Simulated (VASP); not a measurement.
# YCoC (P4/mmm) in VASP: single point with PBEsol

Aim: the single point of YCoC with PBEsol.

Program: VASP 6.6.1. These are calculated values, not measurements. Logs are shortened: lines on timing, memory, paths and dates and some standing lists are left out, and cuts for length are marked.

## Step 1: The cell of the first run

Symmetry: P4/mmm, No. 123, tetragonal system. The conventional cell has a = 3.568 Å, b = 3.568 Å, c = 3.619 Å, α = 90.00°, β = 90.00°, γ = 90.00°. Within 3.3 Å of Y (site symmetry 4/mmm) lie 4 C at 2.52 Å and 8 Co at 3.10 Å. Within 2.4 Å of Co (site symmetry 4/mmm) lie 2 C at 1.81 Å. Within 2.4 Å of C (site symmetry 4/mmm) lie 2 Co at 1.81 Å.

## Step 2: Single point, PBEsol

INCAR reads:

```
PREC     = Accurate       # precision mode
ENCUT    = 600            # plane-wave cutoff, eV
EDIFF    = 1E-6           # SCF threshold, eV
ISMEAR   = -1             # smearing method
SIGMA    = 0.05           # smearing width, eV
LREAL    = F              # projectors in reciprocal space
LASPH    = T              # aspherical terms in the spheres
NELM     = 120            # most SCF steps
ALGO     = Normal         # electronic algorithm
ISIF     = 2              # what is computed and relaxed
LWAVE    = F              # write WAVECAR
LCHARG   = F              # write CHGCAR
GGA      = PS             # functional
NBANDS   = 33             # bands
GGA_COMPAT= F
```

KPOINTS reads:

```
regular mesh
0
Gamma
  7 4 7
```

POSCAR reads:

```
YCoC
1.0
    3.5679300000      0.0000000000      0.0000000000
    0.0000000000      7.1358700000      0.0000000000
    0.0000000000      0.0000000000      3.6191100000
Y Co C
2 2 2
Direct
    0.0000000000      0.0000000000      0.0000000000
    0.0000000000      0.5000000000      0.0000000000
    0.5000000000      0.2500000000      0.5000000000
    0.5000000000      0.7500000000      0.5000000000
    0.5000000000      0.2500000000      0.0000000000
    0.5000000000      0.7500000000      0.0000000000
```

Potentials or basis: VASP PAW PBE potentials, release 64 (Y_sv, Co, C).

The run is started by

```
> cat potpaw_PBE.64/Y_sv/POTCAR potpaw_PBE.64/Co/POTCAR potpaw_PBE.64/C/POTCAR > POTCAR
> mpirun -np 1 vasp_std > vasp.out
```

OUTCAR:

```text
PREC = Accurate
   ENCUT = 600
   EDIFF = 1E-6
   ISMEAR = -1
   LREAL = F
   LASPH = T
   NELM = 120
   ISIF = 2
   GGA = PS

 ion  position               nearest neighbor table
   1  0.000  0.000  0.000-   5 2.52   6 2.52   5 2.52   6 2.52   3 3.10   4 3.10   3 3.10   4 3.10
                             3 3.10   4 3.10   3 3.10   4 3.10   2 3.57   2 3.57
   2  0.000  0.500  0.000-   5 2.52   6 2.52   5 2.52   6 2.52   3 3.10   4 3.10   3 3.10   4 3.10
                             3 3.10   4 3.10   3 3.10   4 3.10   1 3.57   1 3.57
   3  0.500  0.250  0.500-   5 1.81   5 1.81   1 3.10   1 3.10   2 3.10   2 3.10   1 3.10   2 3.10
                             1 3.10   2 3.10
   4  0.500  0.750  0.500-   6 1.81   6 1.81   1 3.10   1 3.10   2 3.10   2 3.10   1 3.10   2 3.10
                             1 3.10   2 3.10
   5  0.500  0.250  0.000-   3 1.81   3 1.81   1 2.52   2 2.52   1 2.52   2 2.52
   6  0.500  0.750  0.000-   4 1.81   4 1.81   1 2.52   2 2.52   1 2.52   2 2.52

  LATTYP: Found a simple orthorhombic cell.
 ALAT       =     3.5679300000
 B/A-ratio  =     1.0143444518
 C/A-ratio  =     2.0000028027

  Lattice vectors:

 A1 = (  -3.5679300000,   0.0000000000,   0.0000000000)
 A2 = (   0.0000000000,   0.0000000000,   3.6191100000)
 A3 = (   0.0000000000,   7.1358700000,   0.0000000000)

Analysis of symmetry for initial positions (statically):
=====================================================================
 Subroutine PRICEL returns following result:

  LATTYP: Found a simple tetragonal cell.
 ALAT       =     3.5679300000
 C/A-ratio  =     1.0143444518

  Lattice vectors:

 A1 = (   3.5679300000,   0.0000000000,   0.0000000000)
 A2 = (   0.0000000000,   3.5679350000,   0.0000000000)
 A3 = (   0.0000000000,   0.0000000000,   3.6191100000)

   2 primitive cells build up your supercell.

 Routine SETGRP: Setting up the symmetry group for a
 simple orthorhombic supercell.

 Subroutine GETGRP returns: Found  8 space group operations
 (whereof  8 operations were pure point group operations)
 out of a pool of  8 trial point group operations.

The static configuration has the point symmetry D_2h.

Analysis of symmetry for dynamics (positions and initial velocities):
=====================================================================
 Subroutine PRICEL returns following result:

  LATTYP: Found a simple tetragonal cell.
 ALAT       =     3.5679300000
 C/A-ratio  =     1.0143444518

  Lattice vectors:

 A1 = (   3.5679300000,   0.0000000000,   0.0000000000)
 A2 = (   0.0000000000,   3.5679350000,   0.0000000000)
 A3 = (   0.0000000000,   0.0000000000,   3.6191100000)

   2 primitive cells build up your supercell.

 Routine SETGRP: Setting up the symmetry group for a
 simple orthorhombic supercell.

 Subroutine GETGRP returns: Found  8 space group operations
 (whereof  8 operations were pure point group operations)
 out of a pool of  8 trial point group operations.

The dynamic configuration has the point symmetry D_2h.

 Subroutine INISYM returns: Found  8 space group operations
 (whereof  8 operations are pure point group operations),
 and found     2 'primitive' translations

----------------------------------------------------------------------------------------

                                     Primitive cell

  volume of cell :      46.0718

  direct lattice vectors                    reciprocal lattice vectors
     3.567930000  0.000000000  0.000000000     0.280274557  0.000000000  0.000000000
     0.000000000  3.567935000  0.000000000     0.000000000  0.280274164  0.000000000
     0.000000000  0.000000000  3.619110000     0.000000000  0.000000000  0.276311027

  length of vectors
     3.567930000  3.567935000  3.619110000     0.280274557  0.280274164  0.276311027

  position of ions in fractional coordinates (direct lattice)
     0.000000000  0.000000000  0.000000000
     0.500000000  0.500000000  0.500000000
     0.500000000  0.500000000  0.000000000

  ion indices of the primitive-cell ions
   primitive index   ion index
                 1           1
                 2           3
                 3           5

----------------------------------------------------------------------------------------

 KPOINTS: regular mesh

Automatic generation of k-mesh.
 Grid dimensions read from file:
 generate k-points for:    7    4    7

 Generating k-lattice:

  Cartesian coordinates                     Fractional coordinates (reciprocal lattice)
     0.040039222  0.000000000  0.000000000     0.142857143  0.000000000  0.000000000
     0.000000000  0.035034271  0.000000000     0.000000000  0.250000000  0.000000000
     0.000000000  0.000000000  0.039473004     0.000000000  0.000000000  0.142857143

  Length of vectors
     0.040039222  0.035034271  0.039473004

  Shift w.r.t. Gamma in fractional coordinates (k-lattice)
     0.000000000  0.000000000  0.000000000

 Subroutine IBZKPT returns following result:
 ===========================================

 Found     48 irreducible k-points:

 Following reciprocal coordinates:
            Coordinates               Weight
  0.000000  0.000000  0.000000      1.000000
  0.142857  0.000000  0.000000      2.000000
  0.285714  0.000000  0.000000      2.000000
  0.428571  0.000000  0.000000      2.000000
  0.000000  0.250000  0.000000      2.000000
  0.142857  0.250000  0.000000      4.000000
[... 16 lines left out ...]
  0.285714  0.500000  0.142857      4.000000
  0.428571  0.500000  0.142857      4.000000
 [... further k-points ...]
   k-points           NKPTS =     48   k-points in BZ     NKDIM =     48   number of bands    NBANDS=     33
   number of dos      NEDOS =    301   number of ions     NIONS =      6
   total plane-waves  NPLWV =  54000
   dimension x,y,z NGX =    30 NGY =   60 NGZ =   30
   dimension x,y,z NGXF=    60 NGYF=  120 NGZF=   60
   ions per type =               2   2   2
   NGX,Y,Z   is equivalent  to a cutoff of  13.98, 13.98, 13.78 a.u.
   NGXF,Y,Z  is equivalent  to a cutoff of  27.96, 27.96, 27.56 a.u.
 SYSTEM =  unknown system
   PREC   = accura    normal or accurate (medium, high low for compatibility)
   ISTART =      0    job   : 0-new  1-cont  2-samecut
   ICHARG =      2    charge: 1-file 2-atom 10-const
   ISPIN  =      1    spin polarized calculation?
   LNONCOLLINEAR =      F non collinear calculations
   LSORBIT =      F    spin-orbit coupling
   LASPH  =      T    aspherical Exc in radial PAW
   ENCUT  =  600.0 eV  44.10 Ry    6.64 a.u.   7.13 14.25  7.23*2*pi/ulx,y,z
   NELM   =    120;   NELMIN=  2; NELMDL= -5     # of ELM steps
   EDIFF  = 0.1E-05   stopping-criterion for ELM
   LREAL  =      F    real-space projection
   EDIFFG = 0.1E-04   stopping-criterion for IOM
   NSW    =      0    number of steps for IOM
   IBRION =     -1    ionic relax: 0-MD 1-quasi-New 2-CG
   NFREE  =      0    steps in history (QN), initial steepest desc. (CG)
   ISIF   =      2    stress and relaxation
   ISYM   =      2    0-nonsym 1-usesym 2-fastsym
   POTIM  = 0.5000    time-step for ionic-motion
   TEBEG  =    0.0;   TEEND  =   0.0 temperature during run
   PSTRESS=    0.0 pullay stress
   NELECT =      48.0000    total number of electrons
   NUPDOWN=      -1.0000    fix difference up-down
   EMIN   =  10.00;   EMAX   =-10.00  energy-range for DOS
   EFERMI =   0.00;   METHOD = LEGACY
   ISMEAR =    -1;   SIGMA  =   0.05  broadening in eV -4-tet -1-fermi 0-gaus
   EFERMI_NEDOS =   21; number of points for ismear=-14 and -15
   IALGO  =     38    algorithm
   IMIX   =      4    mixing-type and parameters
     AMIX     =   0.40;   BMIX     =  1.00
     AMIX_MAG =   1.60;   BMIX_MAG =  1.00
  volume/ion in A,a.u.               =      15.36       103.64
  Fermi-wavevector in a.u.,A,eV,Ry     =   1.317246  2.489234 23.607973  1.735137
  Thomas-Fermi vector in A             =   2.447301
   LORBIT       =      0    0 simple, 1 ext, 2 COOP (PROOUT), +10 PAW based schemes
   GGA     = PS    functional components
   LHFCALC =     F    Hartree Fock is set to
   AEXX    =    0.0000 exact exchange contribution
   IVDW    =     0    specifies the selected vdW correction
   LEPSILON=     F    determine dielectric tensor
   LRPA    =     F    only Hartree local field effects (RPA)
 non-spin polarized calculation
  energy-cutoff  :      600.00
  volume of cell :       92.14
 maximum number of plane-waves:      3096
 NGX is ok and might be reduce to    30
   NGX = 15   NGY = 29   NGZ = 15

 number of electron      47.9999997 magnetization

 Free energy of the ion-electron system (eV)
  ---------------------------------------------------
  ext. energy  EPLUGINS =         0.00000000
  ---------------------------------------------------
  free energy    TOTEN  =       -50.15851959 eV

  energy without entropy =      -50.13294736  energy(sigma->0) =      -50.14573348

 E-fermi :   5.0917     XC(G=0): -11.2833

 val. band max:        5.0625566364   @ k =   0.1429   0.2500   0.1429
 cond. band min:       5.1016886641   @ k =   0.4286   0.2500   0.4286
 fundamental gap:      0.0391320277
 Fermi energy:         5.0916927201

 k-point     1 :       0.0000    0.0000    0.0000
  band No.  band energies     occupation
      1     -36.7309      2.00000
      2     -36.7035      2.00000
      3     -17.0814      2.00000
      4     -16.7053      2.00000
      5     -16.6721      2.00000
      6     -16.6296      2.00000
[... 25 lines left out ...]
     32      10.1805      0.00000
     33      10.2209      0.00000

 k-point     2 :       0.1429    0.0000    0.0000
  band No.  band energies     occupation
      1     -36.7258      2.00000
      2     -36.6986      2.00000
      3     -17.0590      2.00000
      4     -16.7167      2.00000
      5     -16.6991      2.00000
      6     -16.6659      2.00000
[... 25 lines left out ...]
     32      10.2083      0.00000
     33      10.2776      0.00000

 k-point     3 :       0.2857    0.0000    0.0000
  band No.  band energies     occupation
      1     -36.7142      2.00000
      2     -36.6876      2.00000
      3     -17.0077      2.00000
      4     -16.9098      2.00000
      5     -16.8106      2.00000
      6     -16.6851      2.00000
[... 25 lines left out ...]
     32      10.1582      0.00000
     33      10.3707      0.00000

 k-point     4 :       0.4286    0.0000    0.0000
  band No.  band energies     occupation
      1     -36.7049      2.00000
      2     -36.6787      2.00000
      3     -17.0578      2.00000
      4     -16.9658      2.00000
      5     -16.9386      2.00000
      6     -16.6738      2.00000
[... 25 lines left out ...]
     32      10.1715      0.00000
     33      10.2775      0.00000

 k-point     5 :       0.0000    0.2500    0.0000
  band No.  band energies     occupation
      1     -36.7269      2.00000
      2     -36.7075      2.00000
      3     -17.0186      2.00000
      4     -16.7005      2.00000
      5     -16.6993      2.00000
      6     -16.6770      2.00000
[... 604 lines left out ...]
 k-point    22 :       0.1429    0.5000    0.1429
  band No.  band energies     occupation
      1     -36.7084      2.00000
      2     -36.7084      2.00000
      3     -16.8393      2.00000
      4     -16.8393      2.00000
      5     -16.7387      2.00000
      6     -16.7387      2.00000
[... 25 lines left out ...]
     32       9.1645      0.00000
     33      10.2338      0.00000

 k-point    23 :       0.2857    0.5000    0.1429
  band No.  band energies     occupation
      1     -36.6972      2.00000
      2     -36.6972      2.00000
      3     -16.8589      2.00000
      4     -16.8589      2.00000
      5     -16.7944      2.00000
      6     -16.7944      2.00000
[... 25 lines left out ...]
     32       9.4958      0.00000
     33      10.0021      0.00000

 k-point    24 :       0.4286    0.5000    0.1429
  band No.  band energies     occupation
      1     -36.6881      2.00000
      2     -36.6881      2.00000
      3     -16.9907      2.00000
      4     -16.9907      2.00000
      5     -16.7688      2.00000
      6     -16.7688      2.00000
[... 25 lines left out ...]
     32       9.4629      0.00000
     33      10.5129      0.00000

 [... further k-points ...]

------------------------ aborting loop because EDIFF is reached ----------------------------------------

  FORCE on cell =-STRESS in cart. coord.  units (eV):
  Direction    XX          YY          ZZ          XY          YZ          ZX
  --------------------------------------------------------------------------------------
  -------------------------------------------------------------------------------------
  Total       -3.0732661     -2.8819959     -4.7651703      0.0000000      0.0000000     -0.0000000
  in kB      -53.4374485    -50.1116727    -82.8560010      0.0000000      0.0000000     -0.0000000
  external PRESSURE =     -62.1350407 kB  Pullay stress =       0.0000000 kB

 VOLUME and BASIS-vectors are now :
 -----------------------------------------------------------------------------
  energy-cutoff  :      600.00
  volume of cell :       92.14
      direct lattice vectors                 reciprocal lattice vectors
     3.567930000  0.000000000  0.000000000     0.280274557  0.000000000  0.000000000
     0.000000000  7.135870000  0.000000000     0.000000000  0.140137082  0.000000000
     0.000000000  0.000000000  3.619110000     0.000000000  0.000000000  0.276311027

 POSITION                                       TOTAL-FORCE (eV/Angst)
 -----------------------------------------------------------------------------------
      0.00000      0.00000      0.00000         0.000000      0.000000     -0.000000
      0.00000      3.56793      0.00000         0.000000      0.000000     -0.000000
      1.78397      1.78397      1.80956         0.000000      0.000000      0.000000
      1.78397      5.35190      1.80956         0.000000      0.000000      0.000000
      1.78397      1.78397      0.00000         0.000000      0.000000      0.000000
      1.78397      5.35190      0.00000         0.000000      0.000000      0.000000
 -----------------------------------------------------------------------------------
    total drift:                                0.000000      0.000000     -0.000000

  FREE ENERGIE OF THE ION-ELECTRON SYSTEM (eV)
  ---------------------------------------------------
  free  energy   TOTEN  =       -50.1585195945 eV

  energy  without entropy=      -50.1329473607  energy(sigma->0) =      -50.14573348
```

Run time: 4 min. Hardware: 1 thread of Intel Xeon (Emerald Rapids), shared host; peak memory 0.35 GiB.

Results:

```yaml
Free_energy: -50.1585 eV
Pressure: -6.2 GPa
Band_gap_on_the_k_mesh: zero (bands 24 and 25 overlap by 1.70 eV)
```

Caveat: the cell stands under tension; the PAW data sets were made with another functional, which shifts forces and pressure a little; the run has no spin polarisation. Spin polarisation is off, so any magnetic state and its effect on volume and gap are missing.

The gap in the log of VASP goes by the Fermi energy; the results here count the filled bands.